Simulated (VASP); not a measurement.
VASP 6.6.1 run: YHSe

INCAR

```
LCHARG = .FALSE.
IBRION = -1
EDIFF = 1E-7
NELM = 120
ISIF = 2
LWAVE = .FALSE.
LMAXMIX = 4
LREAL = .FALSE.
LASPH = .TRUE.
ENCUT = 520
ISMEAR = -1
NBANDS = 10
SIGMA = 0.02
NSW = 0
PREC = Accurate
GGA = PE
ALGO = Fast
```

KPOINTS

```
KPOINTS created by Atomic Simulation Environment
0
Gamma
12 12 6
0 0 0
```

POSCAR

```
Y  H  Se
 1.0000000000000000
     3.8389301558133062    0.0000000000000000    0.0000000000000000
    -1.9194650779066531    3.3246110382884764    0.0000000000000000
     0.0000000000000000    0.0000000000000000    3.7812028514999998
 Y   H   Se
   1   1   1
Cartesian
  0.0000000000000000  0.0000000000000000  0.0000000000000000
 -0.0000000000000000  2.2164073588589837  0.0000000000000000
  1.9194650779066527  1.1082036794294918  1.8906014257500003
```

The recommended PBE PAW datasets give the neutral cell 18 valence electrons.

Command

```
mpirun -np 1 vasp_std
```

Question: How does this run end, and what does it give?

Answer: It converged. Results: gap between bands v and c on the k mesh 1.19 eV; least direct gap on the k mesh 1.81 eV; pressure 3.4 GPa. Band v is the last that the valence electrons fill when counted band by band, and c is the next.

OSZICAR

```
N       E                     dE             d eps       ncg     rms          rms(c)
DAV:   1     0.734740119714E+02    0.73474E+02   -0.94098E+03  1520   0.171E+03
DAV:   2    -0.132142201402E+02   -0.86688E+02   -0.85081E+02  1838   0.275E+02
DAV:   3    -0.185719088421E+02   -0.53577E+01   -0.52207E+01  1862   0.555E+01
DAV:   4    -0.187933384155E+02   -0.22143E+00   -0.22129E+00  2206   0.118E+01
DAV:   5    -0.187970791295E+02   -0.37407E-02   -0.37405E-02  1960   0.152E+00    0.294E+01
RMM:   6    -0.177583664457E+02    0.10387E+01   -0.16860E+00  1707   0.865E+00    0.206E+01
RMM:   7    -0.178294428399E+02   -0.71076E-01   -0.49709E+00  2265   0.132E+01    0.672E+00
RMM:   8    -0.179669372460E+02   -0.13749E+00   -0.44721E+00  2237   0.130E+01    0.803E+00
RMM:   9    -0.176231031953E+02    0.34383E+00   -0.93376E-01  1708   0.659E+00    0.164E+00
RMM:  10    -0.176420939989E+02   -0.18991E-01   -0.17586E-01  2208   0.291E+00    0.710E-01
...
RMM:  24    -0.176458116145E+02    0.39975E-03   -0.24101E-03  2633   0.272E-01    0.552E-02
RMM:  25    -0.176458125238E+02   -0.90925E-06   -0.43678E-04  2438   0.111E-01    0.350E-02
RMM:  26    -0.176458156368E+02   -0.31131E-05   -0.65382E-05  2465   0.423E-02    0.282E-02
RMM:  27    -0.176458218047E+02   -0.61679E-05   -0.17760E-05  2256   0.275E-02    0.606E-02
RMM:  28    -0.176458185643E+02    0.32404E-05   -0.89590E-06  2310   0.190E-02    0.381E-02
RMM:  29    -0.176458169500E+02    0.16143E-05   -0.80557E-06  2269   0.161E-02    0.226E-02
RMM:  30    -0.176458165218E+02    0.42817E-06   -0.40084E-06  2255   0.112E-02    0.124E-02
RMM:  31    -0.176458164402E+02    0.81669E-07   -0.17544E-06  2142   0.827E-03    0.354E-03
RMM:  32    -0.176458164435E+02   -0.33415E-08   -0.42175E-07  1436   0.505E-03
   1 F= -.17645816E+02 E0= -.17645816E+02  d E =-.335608E-13
```

Standard output (part)

```
POSCAR found type information on POSCAR Y H Se
 POSCAR found :  3 types and       3 ions
 LDA part: xc-table for (Slater+PW92), standard interpolation
 POSCAR, INCAR and KPOINTS ok, starting setup
 WAVECAR not read
 entering main loop
WARNING in EDDRMM: call to ZHEGV failed, returncode =   6  3      5
WARNING in EDDRMM: call to ZHEGV failed, returncode =   8  4      4
WARNING in EDDRMM: call to ZHEGV failed, returncode =   8  4      7
WARNING in EDDRMM: call to ZHEGV failed, returncode =   8  4      5
WARNING in EDDRMM: call to ZHEGV failed, returncode =   6  3      8
WARNING in EDDRMM: call to ZHEGV failed, returncode =   6  3      6
```

On sound settings PBE gives a gap of 1.19 eV on its mesh and a pressure of 3.3 GPa for the intended cell.

Run time: the VASP run behind this (3 atoms in its input) took 80 s of wall time on one MPI rank of Intel Xeon Platinum 8488C. The host was shared, so the time is rough.
